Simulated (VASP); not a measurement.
# LaAs (Fm-3m) in VASP: a series of runs

One crystal, LaAs, is run at these levels: PBEsol; tasks: single point.

Program: VASP 6.6.1. These are calculated values, not measurements. Logs are shortened: lines on timing, memory, paths and dates and some standing lists are left out, and cuts for length are marked.

### 1 Starting point

The structure is cubic, space group Fm-3m (No. 225). Conventional cell: a = 6.151 Å, b = 6.151 Å, c = 6.151 Å, α = 90.00°, β = 90.00°, γ = 90.00°. La (site symmetry m-3m) has 6 As at 3.08 Å as nearest neighbours. Around As (site symmetry m-3m) lie 6 La at 3.08 Å.

### 2 Single point, PBEsol

INCAR

```
  PREC = Accurate
  ENCUT = 520
  EDIFF = 1E-6
  ISMEAR = -1
  SIGMA = 0.1
  LREAL = False
  LASPH = True
  NELM = 60
  ALGO = Normal
  ISIF = 2
  LWAVE = False
  LCHARG = False
  GGA = PS
  NBANDS = 15
```

KPOINTS

```
regular mesh
0
Gamma
  8 8 8
```

POSCAR

```
LaAs
1.0
    0.0000000000      3.0755000000      3.0755000000
    3.0755000000      0.0000000000      3.0755000000
    3.0755000000      3.0755000000      0.0000000000
La As
1 1
Direct
    0.5000000000      0.5000000000      0.5000000000
    0.0000000000      0.0000000000      0.0000000000
```

Potentials or basis: VASP PAW PBE potentials, release 64 (La, As).

The run is started by

```console
> cat potpaw_PBE.64/La/POTCAR potpaw_PBE.64/As/POTCAR > POTCAR
> mpirun -np 1 vasp_std > vasp.out
```

OUTCAR:

```text
PREC = Accurate
   ENCUT = 520
   EDIFF = 1E-6
   ISMEAR = -1
   LREAL = False
   LASPH = True
   NELM = 60
   ISIF = 2
   GGA = PS

 ion  position               nearest neighbor table
   1  0.500  0.500  0.500-   2 3.08   2 3.08   2 3.08   2 3.08   2 3.08   2 3.08
   2  0.000  0.000  0.000-   1 3.08   1 3.08   1 3.08   1 3.08   1 3.08   1 3.08

  LATTYP: Found a face centered cubic cell.
 ALAT       =     6.1510000000

  Lattice vectors:

 A1 = (   0.0000000000,   3.0755000000,   3.0755000000)
 A2 = (   3.0755000000,   0.0000000000,   3.0755000000)
 A3 = (   3.0755000000,   3.0755000000,   0.0000000000)

Analysis of symmetry for initial positions (statically):
=====================================================================
 Subroutine PRICEL returns:
 Original cell was already a primitive cell.

 Routine SETGRP: Setting up the symmetry group for a
 face centered cubic supercell.

 Subroutine GETGRP returns: Found 48 space group operations
 (whereof 48 operations were pure point group operations)
 out of a pool of 48 trial point group operations.

The static configuration has the point symmetry O_h .

Analysis of symmetry for dynamics (positions and initial velocities):
=====================================================================
 Subroutine PRICEL returns:
 Original cell was already a primitive cell.

 Routine SETGRP: Setting up the symmetry group for a
 face centered cubic supercell.

 Subroutine GETGRP returns: Found 48 space group operations
 (whereof 48 operations were pure point group operations)
 out of a pool of 48 trial point group operations.

The dynamic configuration has the point symmetry O_h .

 Subroutine INISYM returns: Found 48 space group operations
 (whereof 48 operations are pure point group operations),
 and found     1 'primitive' translations

----------------------------------------------------------------------------------------

                                     Primitive cell

  volume of cell :      58.1805

  direct lattice vectors                    reciprocal lattice vectors
     0.000000000  3.075500000  3.075500000    -0.162575191  0.162575191  0.162575191
     3.075500000  0.000000000  3.075500000     0.162575191 -0.162575191  0.162575191
     3.075500000  3.075500000  0.000000000     0.162575191  0.162575191 -0.162575191

  length of vectors
     4.349413811  4.349413811  4.349413811     0.281588491  0.281588491  0.281588491

  position of ions in fractional coordinates (direct lattice)
     0.500000000  0.500000000  0.500000000
     0.000000000  0.000000000  0.000000000

  ion indices of the primitive-cell ions
   primitive index   ion index
                 1           1
                 2           2

----------------------------------------------------------------------------------------

 KPOINTS: regular mesh

Automatic generation of k-mesh.
 Grid dimensions read from file:
 generate k-points for:    8    8    8

 Generating k-lattice:

  Cartesian coordinates                     Fractional coordinates (reciprocal lattice)
    -0.020321899  0.020321899  0.020321899     0.125000000  0.000000000  0.000000000
     0.020321899 -0.020321899  0.020321899     0.000000000  0.125000000  0.000000000
     0.020321899  0.020321899 -0.020321899     0.000000000  0.000000000  0.125000000

  Length of vectors
     0.035198561  0.035198561  0.035198561

  Shift w.r.t. Gamma in fractional coordinates (k-lattice)
     0.000000000  0.000000000  0.000000000

 Subroutine IBZKPT returns following result:
 ===========================================

 Found     29 irreducible k-points:

 Following reciprocal coordinates:
            Coordinates               Weight
  0.000000  0.000000  0.000000      1.000000
  0.125000  0.000000  0.000000      8.000000
  0.250000  0.000000  0.000000      8.000000
  0.375000  0.000000  0.000000      8.000000
  0.500000  0.000000  0.000000      4.000000
  0.125000  0.125000  0.000000      6.000000
[... 16 lines left out ...]
  0.500000  0.250000  0.125000     48.000000
 -0.375000  0.250000  0.125000     24.000000
 [... further k-points ...]
   k-points           NKPTS =     29   k-points in BZ     NKDIM =     29   number of bands    NBANDS=     15
   number of dos      NEDOS =    301   number of ions     NIONS =      2
   total plane-waves  NPLWV =  32768
   dimension x,y,z NGX =    32 NGY =   32 NGZ =   32
   dimension x,y,z NGXF=    64 NGYF=   64 NGZF=   64
   ions per type =               1   1
   NGX,Y,Z   is equivalent  to a cutoff of  12.23, 12.23, 12.23 a.u.
   NGXF,Y,Z  is equivalent  to a cutoff of  24.46, 24.46, 24.46 a.u.
 SYSTEM =  unknown system
   PREC   = accura    normal or accurate (medium, high low for compatibility)
   ISTART =      0    job   : 0-new  1-cont  2-samecut
   ICHARG =      2    charge: 1-file 2-atom 10-const
   ISPIN  =      1    spin polarized calculation?
   LNONCOLLINEAR =      F non collinear calculations
   LSORBIT =      F    spin-orbit coupling
   LASPH  =      T    aspherical Exc in radial PAW
   ENCUT  =  520.0 eV  38.22 Ry    6.18 a.u.   8.09  8.09  8.09*2*pi/ulx,y,z
   NELM   =     60;   NELMIN=  2; NELMDL= -5     # of ELM steps
   EDIFF  = 0.1E-05   stopping-criterion for ELM
   LREAL  =      F    real-space projection
   EDIFFG = 0.1E-04   stopping-criterion for IOM
   NSW    =      0    number of steps for IOM
   IBRION =     -1    ionic relax: 0-MD 1-quasi-New 2-CG
   NFREE  =      0    steps in history (QN), initial steepest desc. (CG)
   ISIF   =      2    stress and relaxation
   ISYM   =      2    0-nonsym 1-usesym 2-fastsym
   POTIM  = 0.5000    time-step for ionic-motion
   TEBEG  =    0.0;   TEEND  =   0.0 temperature during run
   PSTRESS=    0.0 pullay stress
   NELECT =      16.0000    total number of electrons
   NUPDOWN=      -1.0000    fix difference up-down
   EMIN   =  10.00;   EMAX   =-10.00  energy-range for DOS
   EFERMI =   0.00;   METHOD = LEGACY
   ISMEAR =    -1;   SIGMA  =   0.10  broadening in eV -4-tet -1-fermi 0-gaus
   EFERMI_NEDOS =   21; number of points for ismear=-14 and -15
   IALGO  =     38    algorithm
   IMIX   =      4    mixing-type and parameters
     AMIX     =   0.40;   BMIX     =  1.00
     AMIX_MAG =   1.60;   BMIX_MAG =  1.00
  volume/ion in A,a.u.               =      29.09       196.31
  Fermi-wavevector in a.u.,A,eV,Ry     =   1.064606  2.011814 15.420665  1.133387
  Thomas-Fermi vector in A             =   2.200131
   LORBIT       =      0    0 simple, 1 ext, 2 COOP (PROOUT), +10 PAW based schemes
   GGA     = PS    functional components
   LHFCALC =     F    Hartree Fock is set to
   AEXX    =    0.0000 exact exchange contribution
   IVDW    =     0    specifies the selected vdW correction
   LEPSILON=     F    determine dielectric tensor
   LRPA    =     F    only Hartree local field effects (RPA)
 non-spin polarized calculation
  energy-cutoff  :      520.00
  volume of cell :       58.18
 maximum number of plane-waves:      1588
   NGX = 17   NGY = 17   NGZ = 17

 number of electron      16.0000001 magnetization

 Free energy of the ion-electron system (eV)
  ---------------------------------------------------
  ext. energy  EPLUGINS =         0.00000000
  ---------------------------------------------------
  free energy    TOTEN  =       -13.53212310 eV

  energy without entropy =      -13.52212991  energy(sigma->0) =      -13.52712650

 E-fermi :   5.9023     XC(G=0):  -9.7785

 val. band max:        5.8499022483   @ k =   0.3750   0.3750   0.0000
 cond. band min:       5.9895278313   @ k =   0.0000   0.0000   0.0000
 fundamental gap:      0.1396255830
 Fermi energy:         5.9022664698

 k-point     1 :       0.0000    0.0000    0.0000
  band No.  band energies     occupation
      1     -26.1452      2.00000
      2      -9.7035      2.00000
      3      -9.7035      2.00000
      4      -9.7035      2.00000
      5      -4.0117      2.00000
      6       5.9895      0.58942
      7       5.9895      0.58942
      8       5.9895      0.58942
      9       7.4798      0.00000
     10       7.4798      0.00000
     11       7.4798      0.00000
     12       8.3201      0.00000
     13       8.3844      0.00000
     14       8.3844      0.00000
     15       8.8518      0.00000

 k-point     2 :       0.1250    0.0000    0.0000
  band No.  band energies     occupation
      1     -26.1396      2.00000
      2      -9.8041      2.00000
      3      -9.7087      2.00000
      4      -9.7087      2.00000
      5      -3.8234      2.00000
      6       5.2114      1.99800
      7       5.5349      1.95051
      8       5.5349      1.95051
      9       7.4946      0.00000
     10       7.6834      0.00000
     11       7.6834      0.00000
     12       8.5075      0.00000
     13       8.5743      0.00000
     14       8.5743      0.00000
     15       8.8536      0.00000

 k-point     3 :       0.2500    0.0000    0.0000
  band No.  band energies     occupation
      1     -26.1261      2.00000
      2     -10.0291      2.00000
      3      -9.7212      2.00000
      4      -9.7212      2.00000
      5      -3.3662      2.00000
      6       3.9776      2.00000
      7       4.8247      1.99996
      8       4.8247      1.99996
      9       7.6146      0.00000
     10       8.1074      0.00000
     11       8.1074      0.00000
     12       8.6899      0.00000
     13       8.6899      0.00000
     14       8.7080      0.00000
     15       8.8580      0.00000
[... 343 lines left out ...]
 k-point    23 :       0.5000    0.2500    0.1250
  band No.  band energies     occupation
      1     -26.1051      2.00000
      2     -10.1580      2.00000
      3      -9.8628      2.00000
      4      -9.7710      2.00000
      5      -3.0756      2.00000
      6       3.3960      2.00000
      7       4.4184      2.00000
      8       4.7493      1.99998
      9       7.5937      0.00000
     10       8.4480      0.00000
     11       8.4944      0.00000
     12       8.6392      0.00000
     13       8.7207      0.00000
     14       8.7822      0.00000
     15       8.8434      0.00000

 k-point    24 :      -0.3750    0.2500    0.1250
  band No.  band energies     occupation
      1     -26.1006      2.00000
      2     -10.2006      2.00000
      3      -9.8718      2.00000
      4      -9.7878      2.00000
      5      -2.9961      2.00000
      6       3.3159      2.00000
      7       4.4495      2.00000
      8       4.4610      2.00000
      9       8.0377      0.00000
     10       8.2168      0.00000
     11       8.5321      0.00000
     12       8.6680      0.00000
     13       8.7246      0.00000
     14       8.7942      0.00000
     15       8.8334      0.00000

 [... further k-points ...]
[... 5 lines left out ...]
  --------------------------------------------------------------------------------------
  -------------------------------------------------------------------------------------
  Total       -0.4939057     -0.4939057     -0.4939057      0.0000000     -0.0000000     -0.0000000
  in kB      -13.6012062    -13.6012062    -13.6012062      0.0000000     -0.0000000     -0.0000000
  external PRESSURE =     -13.6012062 kB  Pullay stress =       0.0000000 kB

 VOLUME and BASIS-vectors are now :
 -----------------------------------------------------------------------------
  energy-cutoff  :      520.00
  volume of cell :       58.18
      direct lattice vectors                 reciprocal lattice vectors
     0.000000000  3.075500000  3.075500000    -0.162575191  0.162575191  0.162575191
     3.075500000  0.000000000  3.075500000     0.162575191 -0.162575191  0.162575191
     3.075500000  3.075500000  0.000000000     0.162575191  0.162575191 -0.162575191

 POSITION                                       TOTAL-FORCE (eV/Angst)
 -----------------------------------------------------------------------------------
      3.07550      3.07550      3.07550        -0.000000     -0.000000     -0.000000
      0.00000      0.00000      0.00000         0.000000      0.000000      0.000000
 -----------------------------------------------------------------------------------
    total drift:                                0.000000     -0.000000      0.000000

  FREE ENERGIE OF THE ION-ELECTRON SYSTEM (eV)
  ---------------------------------------------------
  free  energy   TOTEN  =       -13.5321230998 eV

  energy  without entropy=      -13.5221299099  energy(sigma->0) =      -13.52712650
```

It took 17 s on 1 thread of Intel Xeon Platinum 8488C (Sapphire Rapids), shared host; peak memory 0.2 GiB.

What came out:

| Property | Result |
| --- | --- |
| Free energy | -13.5321 eV |
| Pressure | -1.4 GPa |
| Band gap on the k mesh | none (metal or under the smearing width) |

Caveat: the PAW data sets were made with another functional, which shifts forces and pressure a little.

### 3 Single point, PBEsol

INCAR

```
SYSTEM = LaAs
PREC = Accurate
ENCUT = 520
EDIFF = 1E-6
ISMEAR = -1
SIGMA = 0.1
LREAL = .False.
LASPH = .True.
NELM = 60
ALGO = Normal
ISIF = 2
LWAVE = .False.
LCHARG = .True.
GGA = PS
LELF = .True.
LVHAR = .True.
NBANDS = 15
```

KPOINTS

```
Automatic mesh
0
Gamma
  8 8 8
  0 0 0
```

POSCAR is that of step 2.

Potentials or basis: VASP PAW PBE potentials, release 64 (La, As).

The run is started by

```console
> cat potpaw_PBE.64/La/POTCAR potpaw_PBE.64/As/POTCAR > POTCAR
> mpirun -np 1 vasp_std > vasp.out
```

It took 18 s on 1 thread of Intel Xeon Platinum 8488C (Sapphire Rapids), shared host; peak memory 0.19 GiB.

The run converged. Its results:

| Quantity | Value |
| --- | --- |
| Free energy | -13.5321 eV |
| Pressure | -1.4 GPa |
| Band gap on the k mesh | none (metal or under the smearing width) |

Levels at points of the mesh, in eV from the Fermi level:
```
           k point  band 4  band 5  band 6  band 7  band 8  band 9  band 10  band 11  band 12  band 13
(0.00, 0.00, 0.00)  -15.61   -9.91    0.09    0.09    0.09    1.58     1.58     1.58     2.42     2.48
(0.50, 0.00, 0.00)  -15.64   -8.58   -3.23   -1.75   -1.75    2.28     2.57     2.57     2.83     2.83
(0.50, 0.50, 0.00)  -15.77   -9.55   -1.17   -0.23   -0.22   -0.22     2.68     2.72     2.78     2.78
```

Caveat: the PAW data sets were made with another functional, which shifts forces and pressure a little. The run has no spin-orbit coupling, so splittings on La are missing.
